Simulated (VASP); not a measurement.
# CdCu2SnTe4 (I-42m) in VASP: further runs

The runs below take CdCu2SnTe4 through single point, relaxation of cell and atoms, with PBE, rev-vdW-DF2.

All numbers are computed with VASP 6.6.1; they aren't measurements. Logs are shortened: lines on timing, memory, paths and dates and some standing lists are left out, and cuts for length are marked.

**1. The crystal as given**

Symmetry: I-42m, No. 121, tetragonal system. The conventional cell has a = 6.287 Å, b = 6.287 Å, c = 12.528 Å, α = 90.00°, β = 90.00°, γ = 90.00°. Te (site symmetry m) has 2 Cu at 2.60 Å and 1 Sn at 2.84 Å and 1 Cd at 2.86 Å as nearest neighbours. Sn (site symmetry -42m) is surrounded by 4 Te at 2.84 Å. Cd (site symmetry -42m) is surrounded by 4 Te at 2.86 Å. Around Cu (site symmetry -4) lie 4 Te at 2.60 Å.

The cell comes from a database or a generator and needn't be the stable form of this composition.

**2. Single point, PBE**

File INCAR:

```
PREC = Accurate
ENCUT = 520
EDIFF = 1E-6
ISMEAR = 0
SIGMA = 0.013000000000000001
LREAL = F
LASPH = T
NELM = 80
ALGO = Normal
ISIF = 2
LWAVE = F
LCHARG = T
GGA = PE
LELF = T
LVHAR = T
NBANDS = 46
```

File KPOINTS:

```
Automatic mesh
0
Gamma
  6 6 6
```

File POSCAR:

```
CdCu2SnTe4
1.0
   -3.1433190000      3.1433190000      6.2642200000
    3.1433190000     -3.1433190000      6.2642200000
    3.1433190000      3.1433190000     -6.2642200000
Te Sn Cd Cu
4 1 1 2
Direct
    0.6060950000      0.6060950000      0.4965130000
    0.1095820000      0.1095820000      0.5034870000
    0.3939050000      0.8904180000      0.0000000000
    0.8904180000      0.3939050000      0.0000000000
    0.5000000000      0.5000000000      0.0000000000
    0.0000000000      0.0000000000      0.0000000000
    0.2500000000      0.7500000000      0.5000000000
    0.7500000000      0.2500000000      0.5000000000
```

Potentials or basis: VASP PAW PBE potentials, release 64 (Te, Sn_d, Cd, Cu).

Command:

```console
> cat potpaw_PBE.64/Te/POTCAR potpaw_PBE.64/Sn_d/POTCAR potpaw_PBE.64/Cd/POTCAR potpaw_PBE.64/Cu/POTCAR > POTCAR
> mpirun -np 1 vasp_std > vasp.out
```

OUTCAR:

```text
PREC = Accurate
   ENCUT = 520
   EDIFF = 1E-6
   ISMEAR = 0
   LREAL = F
   LASPH = T
   NELM = 80
   ISIF = 2
   GGA = PE

 ion  position               nearest neighbor table
   1  0.606  0.606  0.497-   7 2.60   8 2.60   5 2.84   6 2.86
   2  0.110  0.110  0.503-   7 2.60   8 2.60   5 2.84   6 2.86
   3  0.394  0.890  0.000-   8 2.60   7 2.60   5 2.84   6 2.86
   4  0.890  0.394  0.000-   7 2.60   8 2.60   5 2.84   6 2.86
   5  0.500  0.500  0.000-   1 2.84   2 2.84   3 2.84   4 2.84
   6  0.000  0.000  0.000-   2 2.86   3 2.86   4 2.86   1 2.86
   7  0.250  0.750  0.500-   1 2.60   2 2.60   3 2.60   4 2.60
   8  0.750  0.250  0.500-   1 2.60   2 2.60   4 2.60   3 2.60

  LATTYP: Found a body centered tetragonal cell.
 ALAT       =     6.2866380000
 C/A-ratio  =     1.9928680481

  Lattice vectors:

 A1 = (  -3.1433190000,   3.1433190000,   6.2642200000)
 A2 = (   3.1433190000,  -3.1433190000,   6.2642200000)
 A3 = (   3.1433190000,   3.1433190000,  -6.2642200000)

Analysis of symmetry for initial positions (statically):
=====================================================================
 Subroutine PRICEL returns:
 Original cell was already a primitive cell.

 Routine SETGRP: Setting up the symmetry group for a
 body centered tetragonal supercell.

 Subroutine GETGRP returns: Found  8 space group operations
 (whereof  8 operations were pure point group operations)
 out of a pool of 16 trial point group operations.

The static configuration has the point symmetry D_2d.

Analysis of symmetry for dynamics (positions and initial velocities):
=====================================================================
 Subroutine PRICEL returns:
 Original cell was already a primitive cell.

 Routine SETGRP: Setting up the symmetry group for a
 body centered tetragonal supercell.

 Subroutine GETGRP returns: Found  8 space group operations
 (whereof  8 operations were pure point group operations)
 out of a pool of 16 trial point group operations.

The dynamic configuration has the point symmetry D_2d.

 Subroutine INISYM returns: Found  8 space group operations
 (whereof  8 operations are pure point group operations),
 and found     1 'primitive' translations

----------------------------------------------------------------------------------------

                                     Primitive cell

  volume of cell :     247.5734
[... 107 lines left out ...]
   ISIF   =      2    stress and relaxation
   ISYM   =      2    0-nonsym 1-usesym 2-fastsym
   POTIM  = 0.5000    time-step for ionic-motion
   TEBEG  =    0.0;   TEEND  =   0.0 temperature during run
   PSTRESS=    0.0 pullay stress
   NELECT =      72.0000    total number of electrons
   NUPDOWN=      -1.0000    fix difference up-down
   EMIN   =  10.00;   EMAX   =-10.00  energy-range for DOS
   EFERMI =   0.00;   METHOD = LEGACY
   ISMEAR =     0;   SIGMA  =   0.01  broadening in eV -4-tet -1-fermi 0-gaus
   EFERMI_NEDOS =   21; number of points for ismear=-14 and -15
   IALGO  =     38    algorithm
   IMIX   =      4    mixing-type and parameters
     AMIX     =   0.40;   BMIX     =  1.00
     AMIX_MAG =   1.60;   BMIX_MAG =  1.00
  volume/ion in A,a.u.               =      30.95       208.84
  Fermi-wavevector in a.u.,A,eV,Ry     =   1.084637  2.049666 16.006399  1.176437
  Thomas-Fermi vector in A             =   2.220732
   LORBIT       =      0    0 simple, 1 ext, 2 COOP (PROOUT), +10 PAW based schemes
   GGA     = PE    functional components
   LHFCALC =     F    Hartree Fock is set to
   AEXX    =    0.0000 exact exchange contribution
   IVDW    =     0    specifies the selected vdW correction
   LEPSILON=     F    determine dielectric tensor
   LRPA    =     F    only Hartree local field effects (RPA)
 non-spin polarized calculation
 Gauss-broadening in eV      SIGMA  =   0.01
  energy-cutoff  :      520.00
  volume of cell :      247.57
 maximum number of plane-waves:      6692
 NGX is ok and might be reduce to    60
   NGX = 29   NGY = 29   NGZ = 29

 number of electron      72.0000017 magnetization

 Free energy of the ion-electron system (eV)
  ---------------------------------------------------
  ext. energy  EPLUGINS =         0.00000000
  ---------------------------------------------------
  free energy    TOTEN  =       -26.39455111 eV

  energy without entropy =      -26.39443976  energy(sigma->0) =      -26.39449544

 E-fermi :   4.2894     XC(G=0):  -8.8415

 val. band max:        4.2768923239   @ k =  -0.1667   0.1667   0.0000
 cond. band min:       4.2895608298   @ k =   0.0000   0.0000   0.0000
 fundamental gap:      0.0126685059
 Fermi energy:         4.2894000886

 k-point     1 :       0.0000    0.0000    0.0000
  band No.  band energies     occupation
      1     -17.7020      2.00000
      2     -17.7020      2.00000
      3     -17.7007      2.00000
      4     -17.6739      2.00000
      5     -17.6675      2.00000
      6      -7.8830      2.00000
[... 1165 lines left out ...]
     45       8.4645      0.00000
     46       8.7911      0.00000

 [... further k-points ...]

------------------------ aborting loop because EDIFF is reached ----------------------------------------

  FORCE on cell =-STRESS in cart. coord.  units (eV):
  Direction    XX          YY          ZZ          XY          YZ          ZX
  --------------------------------------------------------------------------------------
  -------------------------------------------------------------------------------------
  Total        0.6621983      0.6621983      0.3871589      0.0000000      0.0000000     -0.0000000
  in kB        4.2854336      4.2854336      2.5055090      0.0000000      0.0000000     -0.0000000
  external PRESSURE =       3.6921254 kB  Pullay stress =       0.0000000 kB

 VOLUME and BASIS-vectors are now :
 -----------------------------------------------------------------------------
  energy-cutoff  :      520.00
  volume of cell :      247.57
      direct lattice vectors                 reciprocal lattice vectors
    -3.143319000  3.143319000  6.264220000     0.000000000  0.159067533  0.079818397
     3.143319000 -3.143319000  6.264220000     0.159067533  0.000000000  0.079818397
     3.143319000  3.143319000 -6.264220000     0.159067533  0.159067533  0.000000000

 POSITION                                       TOTAL-FORCE (eV/Angst)
 -----------------------------------------------------------------------------------
      1.56070      1.56070      4.48316         0.007081      0.007081     -0.020099
      1.58262      1.58262     -1.78106        -0.007081     -0.007081     -0.020099
      1.56070     -1.56070      8.04528         0.007081     -0.007081      0.020099
     -1.56070      1.56070      8.04528        -0.007081      0.007081      0.020099
      0.00000      0.00000      6.26422         0.000000      0.000000      0.000000
      0.00000      0.00000      0.00000         0.000000      0.000000      0.000000
      3.14332      0.00000      3.13211        -0.000000      0.000000      0.000000
      0.00000      3.14332      3.13211        -0.000000      0.000000      0.000000
 -----------------------------------------------------------------------------------
    total drift:                                0.000013      0.000013      0.000012

  FREE ENERGIE OF THE ION-ELECTRON SYSTEM (eV)
  ---------------------------------------------------
  free  energy   TOTEN  =       -26.3945511131 eV

  energy  without entropy=      -26.3944397643  energy(sigma->0) =      -26.39449544
```

OSZICAR:

```text
N       E                     dE             d eps       ncg     rms          rms(c)
DAV:   1     0.660074365033E+03    0.66007E+03   -0.29910E+04  2766   0.164E+03
DAV:   2     0.625667003738E+02   -0.59751E+03   -0.57570E+03  2760   0.429E+02
DAV:   3    -0.227839190390E+02   -0.85351E+02   -0.83076E+02  3466   0.170E+02
DAV:   4    -0.276219442918E+02   -0.48380E+01   -0.47933E+01  3552   0.398E+01
DAV:   5    -0.278793960692E+02   -0.25745E+00   -0.25732E+00  4332   0.962E+00    0.134E+01
DAV:   6    -0.281179753981E+02   -0.23858E+00   -0.29207E+01  3792   0.865E+01    0.101E+01
DAV:   7    -0.263434019037E+02    0.17746E+01   -0.75237E+00  3700   0.567E+01    0.584E+00
DAV:   8    -0.264958323744E+02   -0.15243E+00   -0.26726E+00  4298   0.211E+01    0.370E+00
DAV:   9    -0.264017162289E+02    0.94116E-01   -0.11658E+00  3872   0.196E+01    0.109E+00
DAV:  10    -0.263939776609E+02    0.77386E-02   -0.12684E-01  3580   0.771E+00    0.410E-01
DAV:  11    -0.263943069839E+02   -0.32932E-03   -0.14146E-02  4306   0.143E+00    0.256E-01
DAV:  12    -0.263945962189E+02   -0.28923E-03   -0.13810E-03  2992   0.162E-01    0.690E-02
DAV:  13    -0.263945282680E+02    0.67951E-04   -0.32533E-04  4298   0.362E-01    0.185E-02
DAV:  14    -0.263945459854E+02   -0.17717E-04   -0.12465E-04  3986   0.802E-02    0.185E-02
DAV:  15    -0.263945505362E+02   -0.45508E-05   -0.63457E-06  2770   0.143E-02    0.123E-02
DAV:  16    -0.263945506094E+02   -0.73189E-07   -0.10939E-05  3240   0.667E-02    0.297E-03
DAV:  17    -0.263945511131E+02   -0.50364E-06   -0.27646E-06  2568   0.892E-03
   1 F= -.26394551E+02 E0= -.26394495E+02  d E =-.111349E-03
```

stdout:

```text
POSCAR found type information on POSCAR TeSnCdCu
 POSCAR found :  4 types and       8 ions
 scaLAPACK will be used
 LDA part: xc-table for (Slater+PW92), standard interpolation
 POSCAR, INCAR and KPOINTS ok, starting setup
 FFT: planning ... GRIDC
 FFT: planning ... GRID_SOFT
 FFT: planning ... GRID
 WAVECAR not read
 entering main loop
```

It took 8.8 min on 1 thread of AMD EPYC 9R45 (Zen 5), shared host; peak memory 0.69 GiB.

What came out:

| Quantity | Value |
| --- | --- |
| Free energy | -26.3946 eV |
| Pressure | 0.4 GPa |
| Largest force | 0.022 eV/Å |
| Band gap on the k mesh | none (metal or under the smearing width) |

Forces in eV/Å, atoms in the order of the input:
```
Te   0.007  0.007 -0.020
Te  -0.007 -0.007 -0.020
Te   0.007 -0.007  0.020
Te  -0.007  0.007  0.020
Sn   0.000  0.000  0.000
Cd   0.000  0.000  0.000
Cu   0.000  0.000  0.000
Cu   0.000  0.000  0.000
```

Stress tensor (GPa, compression positive):
```
0.43 0.00 0.00
0.00 0.43 0.00
0.00 0.00 0.25
```

Levels at points of the mesh, in eV from the Fermi level:
```csv
k point,band 34,band 35,band 36,band 37,band 38,band 39
"(0.00, 0.00, 0.00)",-0.14,0.00,0.07,0.07,1.80,2.37
"(0.50, 0.00, 0.00)",-1.31,-0.81,-0.74,1.04,2.39,2.60
"(0.50, 0.50, 0.00)",-0.56,-0.49,-0.35,-0.01,1.86,1.94
"(0.50, 0.50, 0.50)",-1.33,-0.74,-0.74,0.53,1.66,1.66
```

**3. Relaxation of cell and atoms, rev-vdW-DF2**

File INCAR:

```
AGGAC    = 0.0          
ALGO     = Normal         # electronic algorithm
EDIFF    = 1E-7           # SCF threshold, eV
EDIFFG   = -0.01          # ionic threshold
ENCUT    = 600            # plane-wave cutoff, eV
GGA      = MK             # functional
IBRION   = 2              # ionic algorithm
ISIF     = 3              # what is computed and relaxed
ISMEAR   = -1             # smearing method
LASPH    = True           # aspherical terms in the spheres
LCHARG   = False          # write CHGCAR
LREAL    = False          # projectors in reciprocal space
LUSE_VDW = True         
LWAVE    = False          # write WAVECAR
NELM     = 80             # most SCF steps
NSW      = 60             # ionic steps
PARAM1   = 0.1234       
PARAM2   = 0.711357     
PREC     = Accurate       # precision mode
SIGMA    = 0.05           # smearing width, eV
ZAB_VDW  = -1.8867
```

File KPOINTS:

```
k-points
0
Gamma
  5 5 5
```

POSCAR is that of step 2.

Potentials or basis: VASP PAW PBE potentials, release 64 (Te, Sn_d, Cd, Cu).

Command:

```console
> cat potpaw_PBE.64/Te/POTCAR potpaw_PBE.64/Sn_d/POTCAR potpaw_PBE.64/Cd/POTCAR potpaw_PBE.64/Cu/POTCAR > POTCAR
> mpirun -np 1 vasp_std > vasp.out
```

Run time: 34 min. Hardware: 1 thread of AMD EPYC 9R45 (Zen 5), shared host; peak memory 1.9 GiB.

The run converged. Its results:

```yaml
Free_energy: -8.6929 eV
Relaxed_volume: 30.52 Å³/atom
Relaxed_cell: a = 7.631 Å, b = 7.631 Å, c = 7.631 Å, α = 131.49°, β = 131.49°, γ = 71.04°
Space_group_after_relaxing_to_0.05_Å: I-42m (No. 121)
Energy_gained_by_relaxing: 1.0 meV/atom
Ionic_steps: 5
Pressure_after_relaxing: 0.0 GPa
Largest_force_after_relaxing: 0.009 eV/Å
Band_gap_on_the_k_mesh: none (metal or under the smearing width)
```

Forces in eV/Å, atoms in the order of the input:
```
Te  -0.006 -0.006  0.004
Te   0.006  0.006  0.004
Te  -0.006  0.006 -0.004
Te   0.006 -0.006 -0.004
Sn   0.000  0.000  0.000
Cd   0.000  0.000  0.000
Cu   0.000  0.000  0.000
Cu   0.000  0.000  0.000
```

The path:
| step | energy change (eV) | largest force (eV/Å) | pressure (GPa) | volume (Å³) |
| --- | --- | --- | --- | --- |
| 1 | 0.0000 | 0.0396 | -0.59 | 247.57 |
| 2 | -0.0064 | 0.0453 | 0.15 | 243.50 |
| 3 | -0.0066 | 0.0444 | 0.02 | 244.16 |
| 4 | -0.0071 | 0.0295 | 0.01 | 244.17 |
| 5 | -0.0076 | 0.0089 | 0.01 | 244.17 |

Final structure:
```xyz
8
Lattice="-3.1350 3.1350 6.2107 3.1350 -3.1350 6.2107 3.1350 3.1350 -6.2107" Properties=species:S:1:pos:R:3 pbc="T T T"
Te    1.5612    1.5612    4.4383
Te    1.5738    1.5738   -1.7724
Te    4.6963    1.5738    1.7724
Te   -1.5612    1.5612    7.9832
Sn    0.0000    0.0000    6.2107
Cd    0.0000    0.0000    0.0000
Cu    3.1350    0.0000    3.1054
Cu    0.0000    3.1350    3.1054
```

Levels at points of the mesh, in eV from the Fermi level:
| k point | band 33 | band 34 | band 35 | band 36 | band 37 | band 38 | band 39 | band 40 |
| --- | --- | --- | --- | --- | --- | --- | --- | --- |
| (0.00, 0.00, 0.00) | -1.82 | -0.27 | -0.09 | -0.02 | -0.02 | 1.62 | 2.19 | 2.57 |

Caveat: the PAW data sets were made with another functional, which shifts forces and pressure a little.
